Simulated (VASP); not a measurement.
# Ga3Sn (Fm-3m) in VASP: a series of runs

Runs on Ga3Sn. Level: r2SCAN+D3(BJ). Tasks: single point.

Program: VASP 6.6.1. These are calculated values, not measurements. Logs are shortened: lines on timing, memory, paths and dates and some standing lists are left out, and cuts for length are marked.

## (1) The cell of the first run

Symmetry: Fm-3m, No. 225, cubic system. Conventional cell: a = 6.933 Å, b = 6.933 Å, c = 6.933 Å, α = 90.00°, β = 90.00°, γ = 90.00°. Within 4.0 Å of Ga (site symmetry -43m) lie 10 Ga at 3.00 to 3.47 Å and 4 Sn at 3.00 Å. Within 4.0 Å of Ga (site symmetry m-3m) lie 8 Ga at 3.00 Å and 6 Sn at 3.47 Å. Sn (site symmetry m-3m) has 14 Ga at 3.00 to 3.47 Å within 4.0 Å.

## (2) Single point, r2SCAN+D3(BJ)

Input file POSCAR:

```
Ga3Sn
1.0
    0.0000000000      3.4666300000      3.4666300000
    3.4666300000      0.0000000000      3.4666300000
    3.4666300000      3.4666300000      0.0000000000
Ga Sn
3 1
Direct
    0.2500000000      0.2500000000      0.2500000000
    0.7500000000      0.7500000000      0.7500000000
    0.5000000000      0.5000000000      0.5000000000
    0.0000000000      0.0000000000      0.0000000000
```

Input file INCAR.step1:

```
PREC = Accurate
ENCUT = 520
ISMEAR = 1
SIGMA = 0.3
LREAL = F
LASPH = T
NELM = 60
NBANDS = 34
GGA = PE
ALGO = Normal
EDIFF = 1E-4
LWAVE = T
LCHARG = F
```

Input file INCAR.step2:

```
PREC = Accurate
ENCUT = 520
EDIFF = 1E-6
ISMEAR = 1
SIGMA = 0.3
LREAL = F
LASPH = T
NELM = 60
ALGO = Normal
ISIF = 2
LWAVE = F
LCHARG = F
METAGGA = R2SCAN
LMIXTAU = T
IVDW = 12
VDW_S6 = 1.0
VDW_S8 = 0.78981345
VDW_A1 = 0.49484001
VDW_A2 = 5.73083694
NBANDS = 34
ISTART = 1
```

Input file KPOINTS:

```
Automatic mesh
0
Gamma
  7 7 7
```

Potentials or basis: VASP PAW PBE potentials, release 64 (Ga_d, Sn_d).

Started as:

```bash
cat potpaw_PBE.64/Ga_d/POTCAR potpaw_PBE.64/Sn_d/POTCAR > POTCAR
cp INCAR.step1 INCAR
mpirun -np 1 vasp_std > vasp.out
cp INCAR.step2 INCAR
mpirun -np 1 vasp_std > vasp.out
```

OUTCAR:

```text
PREC = Accurate
   ENCUT = 520
   EDIFF = 1E-6
   ISMEAR = 1
   LREAL = F
   LASPH = T
   NELM = 60
   ISIF = 2
   METAGGA = R2SCAN
   IVDW = 12
   ISTART = 1
 IVDW          = 12

 ion  position               nearest neighbor table
   1  0.250  0.250  0.250-   4 3.00   4 3.00   4 3.00   4 3.00
   2  0.750  0.750  0.750-   4 3.00   4 3.00   4 3.00   4 3.00
   3  0.500  0.500  0.500-
   4  0.000  0.000  0.000-   2 3.00   2 3.00   2 3.00   1 3.00   2 3.00   1 3.00   1 3.00   1 3.00

  LATTYP: Found a face centered cubic cell.
 ALAT       =     6.9332600000

  Lattice vectors:

 A1 = (   0.0000000000,   3.4666300000,   3.4666300000)
 A2 = (   3.4666300000,   0.0000000000,   3.4666300000)
 A3 = (   3.4666300000,   3.4666300000,   0.0000000000)

Analysis of symmetry for initial positions (statically):
=====================================================================
 Subroutine PRICEL returns:
 Original cell was already a primitive cell.

 Routine SETGRP: Setting up the symmetry group for a
 face centered cubic supercell.

 Subroutine GETGRP returns: Found 48 space group operations
 (whereof 48 operations were pure point group operations)
 out of a pool of 48 trial point group operations.

The static configuration has the point symmetry O_h .

Analysis of symmetry for dynamics (positions and initial velocities):
=====================================================================
 Subroutine PRICEL returns:
 Original cell was already a primitive cell.

 Routine SETGRP: Setting up the symmetry group for a
 face centered cubic supercell.

 Subroutine GETGRP returns: Found 48 space group operations
 (whereof 48 operations were pure point group operations)
 out of a pool of 48 trial point group operations.

The dynamic configuration has the point symmetry O_h .

 Subroutine INISYM returns: Found 48 space group operations
 (whereof 48 operations are pure point group operations),
 and found     1 'primitive' translations

----------------------------------------------------------------------------------------

                                     Primitive cell

  volume of cell :      83.3206

[... 75 lines left out ...]
   NGX,Y,Z   is equivalent  to a cutoff of  12.21, 12.21, 12.21 a.u.
   NGXF,Y,Z  is equivalent  to a cutoff of  24.42, 24.42, 24.42 a.u.
 SYSTEM =  unknown system
   PREC   = accura    normal or accurate (medium, high low for compatibility)
   ISTART =      1    job   : 0-new  1-cont  2-samecut
   ICHARG =      0    charge: 1-file 2-atom 10-const
   ISPIN  =      1    spin polarized calculation?
   LNONCOLLINEAR =      F non collinear calculations
   LSORBIT =      F    spin-orbit coupling
   LASPH  =      T    aspherical Exc in radial PAW
   ENCUT  =  520.0 eV  38.22 Ry    6.18 a.u.   9.12  9.12  9.12*2*pi/ulx,y,z
   NELM   =     60;   NELMIN=  2; NELMDL=  0     # of ELM steps
   EDIFF  = 0.1E-05   stopping-criterion for ELM
   LREAL  =      F    real-space projection
[... 7 lines left out ...]
   TEBEG  =    0.0;   TEEND  =   0.0 temperature during run
   PSTRESS=    0.0 pullay stress
   NELECT =      53.0000    total number of electrons
   NUPDOWN=      -1.0000    fix difference up-down
   EMIN   =  10.00;   EMAX   =-10.00  energy-range for DOS
   EFERMI =   0.00;   METHOD = LEGACY
   ISMEAR =     1;   SIGMA  =   0.30  broadening in eV -4-tet -1-fermi 0-gaus
   EFERMI_NEDOS =   21; number of points for ismear=-14 and -15
   IALGO  =     38    algorithm
   IMIX   =      4    mixing-type and parameters
     AMIX     =   0.40;   BMIX     =  1.00
     AMIX_MAG =   1.60;   BMIX_MAG =  1.00
  volume/ion in A,a.u.               =      20.83       140.57
  Fermi-wavevector in a.u.,A,eV,Ry     =   1.407935  2.660612 26.970573  1.982281
  Thomas-Fermi vector in A             =   2.530144
   LORBIT       =      0    0 simple, 1 ext, 2 COOP (PROOUT), +10 PAW based schemes
   METAGGA = R2SCAN    functional components
   LHFCALC =     F    Hartree Fock is set to
   AEXX    =    0.0000 exact exchange contribution
   IVDW    =    12    specifies the selected vdW correction
   LEPSILON=     F    determine dielectric tensor
   LRPA    =     F    only Hartree local field effects (RPA)
 non-spin polarized calculation
 Methfessel and Paxton  Order N= 1 SIGMA  =   0.30
  energy-cutoff  :      520.00
  volume of cell :       83.32
 maximum number of plane-waves:      2258
   NGX = 19   NGY = 19   NGZ = 19

 number of electron      52.9999993 magnetization

 Free energy of the ion-electron system (eV)
  ---------------------------------------------------
  ext. energy  EPLUGINS =         0.00000000
  ---------------------------------------------------
  free energy    TOTEN  =       -58.09572611 eV

  energy without entropy =      -58.08485735  energy(sigma->0) =      -58.09210319

 E-fermi :   6.5030     XC(G=0): -11.9262

 val. band max:        6.4805960488   @ k =  -0.4286   0.2857   0.1429
 cond. band min:       6.5923194689   @ k =  -0.1429   0.1429   0.0000
 fundamental gap:      0.1117234201
 Fermi energy:         6.5030239439

 k-point     1 :       0.0000    0.0000    0.0000
  band No.  band energies     occupation
      1     -15.8077      2.00000
      2     -15.8077      2.00000
      3     -15.8077      2.00000
      4     -15.7823      2.00000
      5     -15.7823      2.00000
      6      -9.1312      2.00000
[... 729 lines left out ...]
     33      13.0374      0.00000
     34      14.1907      0.00000

------------------------ aborting loop because EDIFF is reached ----------------------------------------

 Edisp (eV)   -0.61801

 E8    (eV) :    -0.2338

  FORCE on cell =-STRESS in cart. coord.  units (eV):
  Direction    XX          YY          ZZ          XY          YZ          ZX
  --------------------------------------------------------------------------------------
  -------------------------------------------------------------------------------------
  Total      -0.88104    -0.88104    -0.88104     0.00000     0.00000    -0.00000
  in kB     -16.94164   -16.94164   -16.94164     0.00000     0.00000    -0.00000
  external pressure =      -16.94 kB  Pullay stress =        0.00 kB

 VOLUME and BASIS-vectors are now :
 -----------------------------------------------------------------------------
  energy-cutoff  :      520.00
  volume of cell :       83.32
      direct lattice vectors                 reciprocal lattice vectors
     0.000000000  3.466630000  3.466630000    -0.144232295  0.144232295  0.144232295
     3.466630000  0.000000000  3.466630000     0.144232295 -0.144232295  0.144232295
     3.466630000  3.466630000  0.000000000     0.144232295  0.144232295 -0.144232295

 POSITION                                       TOTAL-FORCE (eV/Angst)
 -----------------------------------------------------------------------------------
      1.73331      1.73331      1.73331         0.000000      0.000000      0.000000
      5.19994      5.19994      5.19994         0.000000      0.000000      0.000000
      3.46663      3.46663      3.46663        -0.000000     -0.000000     -0.000000
      0.00000      0.00000      0.00000        -0.000000     -0.000000     -0.000000
 -----------------------------------------------------------------------------------
    total drift:                                0.000000      0.000000      0.000000

  FREE ENERGIE OF THE ION-ELECTRON SYSTEM (eV)
  ---------------------------------------------------
  free  energy   TOTEN  =       -58.7137386889 eV

  energy  without entropy=      -58.7028699293  energy(sigma->0) =      -58.71011577
```

Wall time 6 min (1 thread of Intel Xeon Platinum 8259CL at 2.50GHz (Skylake/Cascade Lake), shared host); peak memory 0.25 GiB.

Results:

| Property | Result |
| --- | --- |
| Free energy | -58.7137 eV |
| Pressure | -1.7 GPa |
| Band gap on the k mesh | zero (an odd number of electrons rules out a gap without spin polarisation) |
| Dispersion energy per atom | -0.155 eV |

Levels at points of the mesh, in eV from the Fermi level:
```
           k point  band 23  band 24  band 25  band 26  band 27  band 28  band 29  band 30
(0.00, 0.00, 0.00)    -3.09    -0.97    -0.97    -0.97    -0.45    -0.45    -0.45     0.51
```

Caveat: three body term missing; the PAW data sets were made with another functional, which shifts forces and pressure a little; spin-orbit coupling is left out, which moves the levels of the heavy elements.

## (3) Single point, r2SCAN+D3(BJ)

POSCAR is that of step 2.

Input file INCAR.step1:

```
ALGO = Normal
EDIFF = 1E-4
ENCUT = 520
GGA = PE
ISMEAR = 1
LASPH = T
LCHARG = F
LREAL = F
LWAVE = T
NBANDS = 34
NELM = 80
PREC = Accurate
SIGMA = 0.2
```

Input file INCAR.step2:

```
ALGO = Normal
EDIFF = 1E-7
ENCUT = 520
ISIF = 2
ISMEAR = 1
ISTART = 1
IVDW = 12
LASPH = T
LCHARG = F
LMIXTAU = T
LREAL = F
LWAVE = F
METAGGA = R2SCAN
NBANDS = 34
NELM = 80
PREC = Accurate
SIGMA = 0.2
VDW_A1 = 0.49484001
VDW_A2 = 5.73083694
VDW_S6 = 1.0
VDW_S8 = 0.78981345
```

Input file KPOINTS:

```
k-points
0
Gamma
  7 7 7
```

Potentials or basis: VASP PAW PBE potentials, release 64 (Ga_d, Sn_d).

Started as:

```bash
cat potpaw_PBE.64/Ga_d/POTCAR potpaw_PBE.64/Sn_d/POTCAR > POTCAR
cp INCAR.step1 INCAR
mpirun -np 1 vasp_std > vasp.out
cp INCAR.step2 INCAR
mpirun -np 1 vasp_std > vasp.out
```

Run time: 6.6 min. Hardware: 1 thread of Intel Xeon Platinum 8259CL at 2.50GHz (Skylake/Cascade Lake), shared host; peak memory 0.24 GiB.

The run converged. Its results:

| Property | Result |
| --- | --- |
| Free energy | -58.7118 eV |
| Pressure | -1.8 GPa |
| Band gap on the k mesh | zero (an odd number of electrons rules out a gap without spin polarisation) |
| Dispersion energy per atom | -0.155 eV |

Levels at points of the mesh, in eV from the Fermi level:
| k point | band 23 | band 24 | band 25 | band 26 | band 27 | band 28 | band 29 | band 30 |
| --- | --- | --- | --- | --- | --- | --- | --- | --- |
| (0.00, 0.00, 0.00) | -3.11 | -1.00 | -1.00 | -1.00 | -0.47 | -0.47 | -0.47 | 0.49 |

Caveat: three body term missing; the PAW data sets were made with another functional, which shifts forces and pressure a little; spin-orbit coupling is left out, which moves the levels of the heavy elements.

## (4) Single point, r2SCAN+D3(BJ)

POSCAR is that of step 3.

Input file INCAR.step1:

```
SYSTEM = Ga3Sn
ALGO = Normal
EDIFF = 1E-4
ENCUT = 520
GGA = PE
ISMEAR = 1
LASPH = .True.
LCHARG = .False.
LREAL = .False.
LWAVE = .True.
NBANDS = 34
NELM = 60
PREC = Accurate
SIGMA = 0.1
```

Input file INCAR.step2:

```
SYSTEM = Ga3Sn
ALGO = Normal
EDIFF = 1E-6
ENCUT = 520
ISIF = 2
ISMEAR = 1
ISTART = 1
IVDW = 12
LASPH = .True.
LCHARG = .False.
LMIXTAU = .True.
LREAL = .False.
LWAVE = .False.
METAGGA = R2SCAN
NBANDS = 34
NELM = 60
PREC = Accurate
SIGMA = 0.1
VDW_A1 = 0.49484001
VDW_A2 = 5.73083694
VDW_S6 = 1.0
VDW_S8 = 0.78981345
```

Input file KPOINTS:

```
k-points
0
Gamma
  7 7 7
  0 0 0
```

Started as:

```bash
cat potpaw_PBE.64/Ga_d/POTCAR potpaw_PBE.64/Sn_d/POTCAR > POTCAR
cp INCAR.step1 INCAR
mpirun -np 1 vasp_std > vasp.out
cp INCAR.step2 INCAR
mpirun -np 1 vasp_std > vasp.out
```

Wall time 6.6 min (1 thread of Intel Xeon Platinum 8259CL at 2.50GHz (Skylake/Cascade Lake), shared host); peak memory 0.24 GiB.

It converged, with:

```yaml
Free_energy: -58.7132 eV
Pressure: -1.9 GPa
Band_gap_on_the_k_mesh: zero (an odd number of electrons rules out a gap without spin polarisation)
Dispersion_energy_per_atom: -0.155 eV
```

Levels at points of the mesh, in eV from the Fermi level:
```csv
k point,band 22,band 23,band 24,band 25,band 26,band 27,band 28,band 29,band 30,band 31
"(0.00, 0.00, 0.00)",-3.50,-3.13,-1.02,-1.02,-1.02,-0.49,-0.49,-0.49,0.47,0.87
```

Caveat: three body term missing; the PAW data sets were made with another functional, which shifts forces and pressure a little; spin-orbit coupling is left out, which moves the levels of the heavy elements.

## (5) Single point, r2SCAN+D3(BJ)

POSCAR is that of step 4.

Input file INCAR.step1:

```
SYSTEM = Ga3Sn
PREC = Accurate
ENCUT = 520
ISMEAR = 1
SIGMA = 0.05
LREAL = .False.
LASPH = .True.
NELM = 100
NBANDS = 34
GGA = PE
ALGO = Normal
EDIFF = 1E-4
LWAVE = .True.
LCHARG = .False.
```

Input file INCAR.step2:

```
SYSTEM = Ga3Sn
PREC = Accurate
ENCUT = 520
EDIFF = 1E-6
ISMEAR = 1
SIGMA = 0.05
LREAL = .False.
LASPH = .True.
NELM = 100
ALGO = Normal
ISIF = 2
LWAVE = .False.
LCHARG = .False.
METAGGA = R2SCAN
LMIXTAU = .True.
IVDW = 12
VDW_S6 = 1.0
VDW_S8 = 0.78981345
VDW_A1 = 0.49484001
VDW_A2 = 5.73083694
NBANDS = 34
ISTART = 1
```

Input file KPOINTS:

```
Automatic mesh
0
Gamma
  7 7 7
  0 0 0
```

Potentials or basis: VASP PAW PBE potentials, release 64 (Ga_d, Sn_d).

Started as:

```bash
cat potpaw_PBE.64/Ga_d/POTCAR potpaw_PBE.64/Sn_d/POTCAR > POTCAR
cp INCAR.step1 INCAR
mpirun -np 1 vasp_std > vasp.out
cp INCAR.step2 INCAR
mpirun -np 1 vasp_std > vasp.out
```

OUTCAR:

```text
SYSTEM = Ga3Sn
   PREC = Accurate
   ENCUT = 520
   EDIFF = 1E-6
   ISMEAR = 1
   LREAL = .False.
   LASPH = .True.
   NELM = 100
   ISIF = 2
   METAGGA = R2SCAN
   IVDW = 12
   ISTART = 1
 IVDW          = 12

 ion  position               nearest neighbor table
   1  0.250  0.250  0.250-   4 3.00   4 3.00   4 3.00   4 3.00
   2  0.750  0.750  0.750-   4 3.00   4 3.00   4 3.00   4 3.00
   3  0.500  0.500  0.500-
   4  0.000  0.000  0.000-   2 3.00   2 3.00   2 3.00   1 3.00   2 3.00   1 3.00   1 3.00   1 3.00

  LATTYP: Found a face centered cubic cell.
 ALAT       =     6.9332600000

  Lattice vectors:

 A1 = (   0.0000000000,   3.4666300000,   3.4666300000)
 A2 = (   3.4666300000,   0.0000000000,   3.4666300000)
 A3 = (   3.4666300000,   3.4666300000,   0.0000000000)

Analysis of symmetry for initial positions (statically):
=====================================================================
 Subroutine PRICEL returns:
 Original cell was already a primitive cell.

 Routine SETGRP: Setting up the symmetry group for a
[... 163 lines left out ...]
  free energy    TOTEN  =       -58.09667221 eV

  energy without entropy =      -58.09664530  energy(sigma->0) =      -58.09666324

 E-fermi :   6.5118     XC(G=0): -11.9275

 val. band max:        6.4801070504   @ k =  -0.4286   0.2857   0.1429
 cond. band min:       6.5913321709   @ k =  -0.1429   0.1429   0.0000
 fundamental gap:      0.1112251205
 Fermi energy:         6.5117975866

 k-point     1 :       0.0000    0.0000    0.0000
  band No.  band energies     occupation
      1     -15.8148      2.00000
      2     -15.8148      2.00000
      3     -15.8148      2.00000
      4     -15.7891      2.00000
      5     -15.7891      2.00000
      6      -9.1335      2.00000
[... 729 lines left out ...]
     33      13.0366      0.00000
     34      14.1856      0.00000

------------------------ aborting loop because EDIFF is reached ----------------------------------------

 Edisp (eV)   -0.61801

 E8    (eV) :    -0.2338

  FORCE on cell =-STRESS in cart. coord.  units (eV):
  Direction    XX          YY          ZZ          XY          YZ          ZX
  --------------------------------------------------------------------------------------
  -------------------------------------------------------------------------------------
  Total      -0.93408    -0.93408    -0.93408     0.00000     0.00000    -0.00000
  in kB     -17.96156   -17.96156   -17.96156     0.00000     0.00000    -0.00000
  external pressure =      -17.96 kB  Pullay stress =        0.00 kB

 VOLUME and BASIS-vectors are now :
 -----------------------------------------------------------------------------
  energy-cutoff  :      520.00
  volume of cell :       83.32
      direct lattice vectors                 reciprocal lattice vectors
     0.000000000  3.466630000  3.466630000    -0.144232295  0.144232295  0.144232295
     3.466630000  0.000000000  3.466630000     0.144232295 -0.144232295  0.144232295
     3.466630000  3.466630000  0.000000000     0.144232295  0.144232295 -0.144232295

 POSITION                                       TOTAL-FORCE (eV/Angst)
 -----------------------------------------------------------------------------------
      1.73331      1.73331      1.73331        -0.000000     -0.000000      0.000000
      5.19994      5.19994      5.19994         0.000000      0.000000      0.000000
      3.46663      3.46663      3.46663        -0.000000     -0.000000     -0.000000
      0.00000      0.00000      0.00000        -0.000000     -0.000000     -0.000000
 -----------------------------------------------------------------------------------
    total drift:                                0.000000      0.000000      0.000000

  FREE ENERGIE OF THE ION-ELECTRON SYSTEM (eV)
  ---------------------------------------------------
  free  energy   TOTEN  =       -58.7146847973 eV

  energy  without entropy=      -58.7146578779  energy(sigma->0) =      -58.71467582
```

OSZICAR.step1:

```text
N       E                     dE             d eps       ncg     rms          rms(c)
DAV:   1     0.401808120372E+03    0.40181E+03   -0.25712E+04  1384   0.277E+03
DAV:   2     0.408219814456E+02   -0.36099E+03   -0.35409E+03  1416   0.554E+02
DAV:   3    -0.102078276153E+02   -0.51030E+02   -0.50307E+02  1512   0.170E+02
DAV:   4    -0.122222518565E+02   -0.20144E+01   -0.20063E+01  1636   0.360E+01
DAV:   5    -0.122876709566E+02   -0.65419E-01   -0.65407E-01  1976   0.639E+00    0.218E+00
DAV:   6    -0.122156583015E+02    0.72013E-01   -0.13788E-01  1716   0.459E+00    0.115E+00
DAV:   7    -0.121964304472E+02    0.19228E-01   -0.45192E-02  1868   0.217E+00    0.234E-01
DAV:   8    -0.121949233460E+02    0.15071E-02   -0.45482E-03  1480   0.113E+00    0.360E-02
DAV:   9    -0.121949629118E+02   -0.39566E-04   -0.76726E-04  1596   0.462E-01
   1 F= -.12194963E+02 E0= -.12195009E+02  d E =0.139541E-03
```

It took 5.9 min on 1 thread of Intel Xeon Platinum 8259CL at 2.50GHz (Skylake/Cascade Lake), shared host; peak memory 0.25 GiB.

What came out:

- Free energy: -58.7147 eV
- Pressure: -1.8 GPa
- Band gap on the k mesh: zero (an odd number of electrons rules out a gap without spin polarisation)
- Dispersion energy per atom: -0.155 eV

Caveat: three body term missing; the PAW data sets were made with another functional, which shifts forces and pressure a little; spin-orbit coupling is left out, which moves the levels of the heavy elements.

## (6) Summary

| smearing | gap on the mesh (eV) | pressure (GPa) |
| --- | --- | --- |
| methfessel-paxton 0.3 eV | none | -1.7 |
| methfessel-paxton 0.2 eV | none | -1.8 |
| methfessel-paxton 0.1 eV | none | -1.9 |
| methfessel-paxton 0.05 eV | none | -1.8 |

Alike in all rows: task single point; level r2SCAN+D3(BJ); potentials or basis VASP PAW PBE potentials, release 64 (Ga_d, Sn_d); no spin polarisation; cell as given; k mesh 7 × 7 × 7; cutoff (eV) 520.

Caveats: three body term missing; the PAW data sets were made with another functional, which shifts forces and pressure a little; spin-orbit coupling is left out, which moves the levels of the heavy elements.

Absolute energies hang on the potentials; compare differences alone.

The gap in the log of VASP goes by the Fermi energy; the results here count the filled bands.